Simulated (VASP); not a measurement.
# MnO2 (P-3m1) in VASP: notebook

MnO2 is run at these levels: PBE+U; tasks: single point.

Everything below comes from runs of VASP 6.6.1. Logs are shortened: lines on timing, memory, paths and dates and some standing lists are left out, and cuts for length are marked.

### 1 The cell of the first run

The structure is trigonal, space group P-3m1 (No. 164). The conventional cell has a = 2.717 Å, b = 2.717 Å, c = 4.376 Å, α = 90.00°, β = 90.00°, γ = 120.00°. Mn (site symmetry -3m) has 6 O at 1.81 Å within 2.4 Å. Within 2.4 Å of O (site symmetry 3m) lie 3 Mn at 1.81 Å and 3 O at 2.39 Å.

### 2 Single point, PBE+U, collinear spin, ferromagnetic start

INCAR

```
PREC = Accurate
ENCUT = 520
EDIFF = 1E-6
ISMEAR = -1
SIGMA = 0.05
LREAL = F
LASPH = T
NELM = 150
ALGO = Normal
ISIF = 2
LWAVE = F
LCHARG = T
ISPIN = 2
MAGMOM = 1.35 0 0
LORBIT = 11
LMAXMIX = 4
LDAU = T
LDAUTYPE = 2
LDAUL = 2 -1
LDAUU = 2 0
LDAUJ = 0 0
LDAUPRINT = 1
GGA = PE
LELF = T
LVHAR = T
NBANDS = 24
```

KPOINTS

```
regular mesh
0
Gamma
  8 8 4
```

POSCAR

```
MnO2
1.0
    2.7165159900      0.0000000000      0.0000000000
   -1.3582579900      2.3525718500      0.0000000000
    0.0000000000      0.0000000000      4.3757619800
Mn O
1 2
Direct
    0.0000000000      0.0000000000      0.5000000000
    0.6666666700      0.3333333300      0.2937074300
    0.3333333300      0.6666666700      0.7062925700
```

Potentials or basis: VASP PAW PBE potentials, release 64 (Mn_pv, O).

Run with:

```console
$ cat potpaw_PBE.64/Mn_pv/POTCAR potpaw_PBE.64/O/POTCAR > POTCAR
$ mpirun -np 1 vasp_std > vasp.out
```

OUTCAR:

```text
PREC = Accurate
   ENCUT = 520
   EDIFF = 1E-6
   ISMEAR = -1
   LREAL = F
   LASPH = T
   NELM = 150
   ISIF = 2
   ISPIN = 2
   LORBIT = 11
   GGA = PE

 ion  position               nearest neighbor table
   1  0.000  0.000  0.500-   2 1.81   3 1.81   3 1.81   2 1.81   2 1.81   3 1.81
   2  0.667  0.333  0.294-   1 1.81   1 1.81   1 1.81
   3  0.333  0.667  0.706-   1 1.81   1 1.81   1 1.81

  LATTYP: Found a hexagonal cell.
 ALAT       =     2.7165159900
 C/A-ratio  =     1.6107992723

  Lattice vectors:

 A1 = (   2.7165159900,   0.0000000000,   0.0000000000)
 A2 = (  -1.3582579900,   2.3525718500,   0.0000000000)
 A3 = (   0.0000000000,   0.0000000000,   4.3757619800)

Analysis of symmetry for initial positions (statically):
=====================================================================
 Subroutine PRICEL returns:
 Original cell was already a primitive cell.

 Routine SETGRP: Setting up the symmetry group for a
 hexagonal supercell.

 Subroutine GETGRP returns: Found 12 space group operations
 (whereof 12 operations were pure point group operations)
 out of a pool of 24 trial point group operations.

The static configuration has the point symmetry D_3d.

Analysis of symmetry for dynamics (positions and initial velocities):
=====================================================================
 Subroutine PRICEL returns:
 Original cell was already a primitive cell.

 Routine SETGRP: Setting up the symmetry group for a
 hexagonal supercell.

 Subroutine GETGRP returns: Found 12 space group operations
 (whereof 12 operations were pure point group operations)
 out of a pool of 24 trial point group operations.

The dynamic configuration has the point symmetry D_3d.

Analysis of structural, dynamic, and magnetic symmetry:
=====================================================================
 Subroutine PRICEL returns:
 Original cell was already a primitive cell.
[... 174 lines left out ...]
  o =  0.1352  v =  0.0000  0.0000  0.0000  0.0000  0.0000 -0.2237  0.6384 -0.0000 -0.2016  0.7083      0.0000  0.0000  0.0000  0.0000  0.0000  0.0000  0.0000  0.0000  0.0000  0.0000
  o =  0.1352  v =  0.0000  0.0000  0.0000  0.0000  0.0000 -0.7083 -0.2016  0.0000 -0.6384 -0.2237      0.0000  0.0000  0.0000  0.0000  0.0000  0.0000  0.0000  0.0000  0.0000  0.0000
  o =  0.4001  v =  0.0000  0.0000  0.0000  0.0000  0.0000  0.2016  0.7083  0.0000 -0.2237 -0.6384      0.0000  0.0000  0.0000  0.0000  0.0000  0.0000  0.0000  0.0000  0.0000  0.0000
  o =  0.4001  v =  0.0000  0.0000  0.0000  0.0000  0.0000 -0.6384  0.2237  0.0000  0.7083 -0.2016      0.0000  0.0000  0.0000  0.0000  0.0000  0.0000  0.0000  0.0000  0.0000  0.0000
  o =  0.5245  v =  0.1893  0.7416 -0.0000 -0.2342 -0.5995  0.0000  0.0000  0.0000  0.0000  0.0000      0.0000  0.0000  0.0000  0.0000  0.0000  0.0000  0.0000  0.0000  0.0000  0.0000
  o =  0.5245  v = -0.5995  0.2342 -0.0000  0.7416 -0.1893  0.0000  0.0000  0.0000  0.0000  0.0000      0.0000  0.0000  0.0000  0.0000  0.0000  0.0000  0.0000  0.0000  0.0000  0.0000
  o =  0.9663  v = -0.0000 -0.0000 -1.0000 -0.0000 -0.0000  0.0000  0.0000  0.0000  0.0000  0.0000      0.0000  0.0000  0.0000  0.0000  0.0000  0.0000  0.0000  0.0000  0.0000  0.0000
  o =  0.9669  v =  0.2342 -0.5995  0.0000  0.1893 -0.7416  0.0000  0.0000  0.0000  0.0000  0.0000      0.0000  0.0000  0.0000  0.0000  0.0000  0.0000  0.0000  0.0000  0.0000  0.0000
  o =  0.9669  v =  0.7416  0.1893 -0.0000  0.5995  0.2342  0.0000  0.0000  0.0000  0.0000  0.0000      0.0000  0.0000  0.0000  0.0000  0.0000  0.0000  0.0000  0.0000  0.0000  0.0000

 number of electron      25.0000000 magnetization       2.9997862

 Free energy of the ion-electron system (eV)
  ---------------------------------------------------
  ext. energy  EPLUGINS =         0.00000000
  ---------------------------------------------------
  free energy    TOTEN  =       -21.62470748 eV

  energy without entropy =      -21.62470741  energy(sigma->0) =      -21.62470744

 E-fermi :   5.5337     XC(G=0): -11.6271

 val. band max:        4.8725379147   @ k =   0.1250  -0.0000   0.5000
 cond. band min:       6.1985828028   @ k =   0.0000   0.0000   0.5000
 fundamental gap:      1.3260448881
 Fermi energy:         5.5337324679

 spin component 1

 k-point     1 :       0.0000    0.0000    0.0000
  band No.  band energies     occupation
      1     -45.5173      1.00000
      2     -45.5103      1.00000
      3     -45.5103      1.00000
      4     -15.8704      1.00000
      5     -12.8134      1.00000
      6      -2.7885      1.00000
[... 1289 lines left out ...]
     23      26.5741      0.00000
     24      31.3974      0.00000

 [... further k-points ...]
[... 5 lines left out ...]
  --------------------------------------------------------------------------------------
  -------------------------------------------------------------------------------------
  Total       10.4469776     10.4469776      6.6116095      0.0000000      0.0000000     -0.0000000
  in kB      598.5389187    598.5389151    378.7990887      0.0000013      0.0000000     -0.0000000
  external PRESSURE =     525.2923075 kB  Pullay stress =       0.0000000 kB

 VOLUME and BASIS-vectors are now :
 -----------------------------------------------------------------------------
  energy-cutoff  :      520.00
  volume of cell :       27.96
      direct lattice vectors                 reciprocal lattice vectors
     2.716515990  0.000000000  0.000000000     0.368118577  0.212533359  0.000000000
    -1.358257990  2.352571850  0.000000000     0.000000000  0.425066720  0.000000000
     0.000000000  0.000000000  4.375761980     0.000000000  0.000000000  0.228531626

 POSITION                                       TOTAL-FORCE (eV/Angst)
 -----------------------------------------------------------------------------------
      0.00000      0.00000      2.18788         0.000000      0.000000      0.000000
      1.35826      0.78419      1.28519        -0.000000      0.000000     -3.192466
     -0.00000      1.56838      3.09057         0.000000     -0.000000      3.192466
 -----------------------------------------------------------------------------------
    total drift:                               -0.000000     -0.000000      0.000000

  FREE ENERGIE OF THE ION-ELECTRON SYSTEM (eV)
  ---------------------------------------------------
  free  energy   TOTEN  =       -21.6247074759 eV

  energy  without entropy=      -21.6247074058  energy(sigma->0) =      -21.62470744

 total charge

# of ion       s       p       d       tot
------------------------------------------
    1        0.430   6.633   5.102  12.165
    2        1.587   3.522   0.000   5.109
    3        1.587   3.522   0.000   5.109
--------------------------------------------------
tot          3.603  13.676   5.102  22.382

 magnetization (x)

# of ion       s       p       d       tot
------------------------------------------
    1        0.031   0.047   2.750   2.828
    2        0.003   0.054   0.000   0.057
    3        0.003   0.054   0.000   0.057
--------------------------------------------------
tot          0.037   0.154   2.750   2.941
```

OSZICAR:

```text
N       E                     dE             d eps       ncg     rms          rms(c)
DAV:   1     0.245507717889E+03    0.24551E+03   -0.14175E+04  3400   0.125E+03
DAV:   2    -0.137593365314E+02   -0.25927E+03   -0.24499E+03  3664   0.372E+02
DAV:   3    -0.272830375084E+02   -0.13524E+02   -0.13429E+02  3896   0.906E+01
DAV:   4    -0.273919738214E+02   -0.10894E+00   -0.10892E+00  3760   0.852E+00
DAV:   5    -0.273930485757E+02   -0.10748E-02   -0.10748E-02  3944   0.813E-01    0.391E+01
DAV:   6    -0.256358757619E+02    0.17572E+01   -0.81259E+01  4032   0.800E+01    0.328E+01
DAV:   7    -0.222154451416E+02    0.34204E+01   -0.64254E+01  3872   0.729E+01    0.188E+01
DAV:   8    -0.216506407729E+02    0.56480E+00   -0.20118E+00  3760   0.171E+01    0.723E+00
DAV:   9    -0.216115106840E+02    0.39130E-01   -0.93539E-01  4144   0.904E+00    0.256E+00
DAV:  10    -0.216215368475E+02   -0.10026E-01   -0.85029E-02  3496   0.280E+00    0.110E+00
DAV:  11    -0.216235105675E+02   -0.19737E-02   -0.55520E-03  3616   0.595E-01    0.395E-01
DAV:  12    -0.216246280123E+02   -0.11174E-02   -0.84770E-04  3576   0.275E-01    0.120E-01
DAV:  13    -0.216246830075E+02   -0.54995E-04   -0.21359E-04  3640   0.169E-01    0.464E-02
DAV:  14    -0.216247037433E+02   -0.20736E-04   -0.27140E-05  3680   0.532E-02    0.235E-02
DAV:  15    -0.216247068329E+02   -0.30896E-05   -0.28050E-06  3672   0.135E-02    0.926E-03
DAV:  16    -0.216247074759E+02   -0.64302E-06   -0.91392E-07  2472   0.835E-03
   1 F= -.21624707E+02 E0= -.21624707E+02  d E =-.700975E-07  mag=     2.9999
```

Wall time 21 s (1 thread of Intel Xeon 6975P-C (Granite Rapids), shared host); peak memory 0.16 GiB.

Results:

```
Free energy                                           : -21.6247 eV
Pressure                                              : 52.5 GPa
Largest force                                         : 3.192 eV/Å
Band gap on the k mesh                                : 1.33 eV, indirect (least direct gap 1.38 eV)
Net moment                                            : 3.00 μB per cell
Site moments                                          : Mn +2.83; O +0.06 μB
Valence electrons inside the program's atomic spheres : Mn 12.16; O 5.11
```

Forces on the atoms (eV/Å):
```
Mn   0.000  0.000  0.000
O    0.000  0.000 -3.192
O    0.000  0.000  3.192
```

Stress tensor (GPa, compression positive):
```
59.85  0.00  0.00
 0.00 59.85  0.00
 0.00  0.00 37.88
```

Eigenvalues of the final occupation matrices:
| site | spin | trace | eigenvalues |
| --- | --- | --- | --- |
| site 1 d | 1 | 3.95 | 0.52 0.52 0.97 0.97 0.97 |
| site 1 d | 2 | 1.20 | 0.13 0.14 0.14 0.40 0.40 |

Caveat: a cell with one magnetic atom can't hold antiferromagnetic order, which such compounds often take; forces of over 1 eV/Å act on the atoms, so gaps and moduli don't describe the material at rest. The state reached can hang on the start; a lower one may exist.

### 3 Single point, PBE+U, collinear spin, ferromagnetic start

This run uses another cell than the first one, of 12.46 Å³/atom, 1.337 times its volume.

INCAR

```
SYSTEM = MnO2
PREC = Accurate
ENCUT = 520
EDIFF = 1E-7
ISMEAR = -1
SIGMA = 0.05
LREAL = .FALSE.
LASPH = .TRUE.
NELM = 150
ALGO = Normal
ISIF = 2
LWAVE = .FALSE.
LCHARG = .FALSE.
ISPIN = 2
MAGMOM = 1.35 0 0
LORBIT = 11
LMAXMIX = 4
LDAU = .TRUE.
LDAUTYPE = 2
LDAUL = 2 -1
LDAUU = 2 0
LDAUJ = 0 0
LDAUPRINT = 1
GGA = PE
NBANDS = 24
```

KPOINTS

```
regular mesh
0
G
  8 8 4
  0 0 0
```

POSCAR

```
MnO2
1.0
    2.9928071200      0.0000000000      0.0000000000
   -1.4964035600      2.5918469900      0.0000000000
    0.0000000000      0.0000000000      4.8208115300
Mn O
1 2
Direct
    0.0000000000      0.0000000000      0.5000000000
    0.6666666700      0.3333333300      0.2937074300
    0.3333333300      0.6666666700      0.7062925700
```

Potentials or basis: VASP PAW PBE potentials, release 64 (Mn_pv, O).

Run with:

```console
$ cat potpaw_PBE.64/Mn_pv/POTCAR potpaw_PBE.64/O/POTCAR > POTCAR
$ mpirun -np 1 vasp_std > vasp.out
```

It took 27 s on 1 thread of Intel Xeon 6975P-C (Granite Rapids), shared host; peak memory 0.19 GiB.

Results (log left out):

| Quantity | Value |
| --- | --- |
| Free energy | -22.2992 eV |
| Pressure | -13.3 GPa |
| Largest force | 1.193 eV/Å |
| Band gap on the k mesh | 1.47 eV, indirect (least direct gap 1.53 eV) |
| Net moment | 3.00 μB per cell |
| Site moments | Mn +3.19; O -0.11 μB |
| Valence electrons inside the program's atomic spheres | Mn 11.44; O 4.93 |

Forces on the atoms (eV/Å):
```
Mn   0.000  0.000  0.000
O    0.000  0.000  1.193
O    0.000  0.000 -1.193
```

Stress tensor (GPa, compression positive):
```
-15.29   0.00   0.00
  0.00 -15.29   0.00
  0.00   0.00  -9.33
```

Levels at points of the mesh, in eV from the valence-band top:
Spin up:
| k point | band 10 | band 11 | band 12 | band 13 | band 14 | band 15 | band 16 | band 17 | band 18 | band 19 |
| --- | --- | --- | --- | --- | --- | --- | --- | --- | --- | --- |
| (0.00, 0.00, 0.00) | -2.83 | -0.71 | -0.57 | -0.57 | -0.22 | 2.64 | 2.64 | 6.71 | 10.17 | 14.08 |
| (0.50, 0.00, 0.00) | -2.47 | -2.15 | -1.94 | -1.36 | -1.28 | 1.93 | 2.55 | 11.41 | 12.38 | 13.82 |
| (0.00, 0.00, 0.50) | -2.83 | -1.28 | -0.60 | -0.60 | -0.37 | 2.68 | 2.68 | 8.56 | 9.01 | 13.71 |
| (0.50, 0.00, 0.50) | -2.47 | -2.13 | -1.86 | -1.42 | -0.87 | 1.93 | 2.48 | 10.96 | 12.34 | 13.56 |
Spin down:
```tsv
k point	band 9	band 10	band 11	band 12	band 13	band 14
(0.00, 0.00, 0.00)	-0.77	-0.77	-0.38	2.23	2.23	3.36
(0.50, 0.00, 0.00)	-2.05	-2.05	-1.47	2.29	2.81	3.02
(0.00, 0.00, 0.50)	-1.43	-0.80	-0.80	2.23	2.23	3.40
(0.50, 0.00, 0.50)	-1.97	-1.96	-0.98	2.32	2.80	3.02
```

Eigenvalues of the final occupation matrices:
```
    site  spin  trace               eigenvalues
site 1 d     1   3.96  0.55 0.55 0.95 0.95 0.95
site 1 d     2   0.84  0.08 0.08 0.08 0.30 0.30
```

Caveat: a cell with one magnetic atom can't hold antiferromagnetic order, which such compounds often take; forces of over 1 eV/Å act on the atoms, so gaps and moduli don't describe the material at rest.
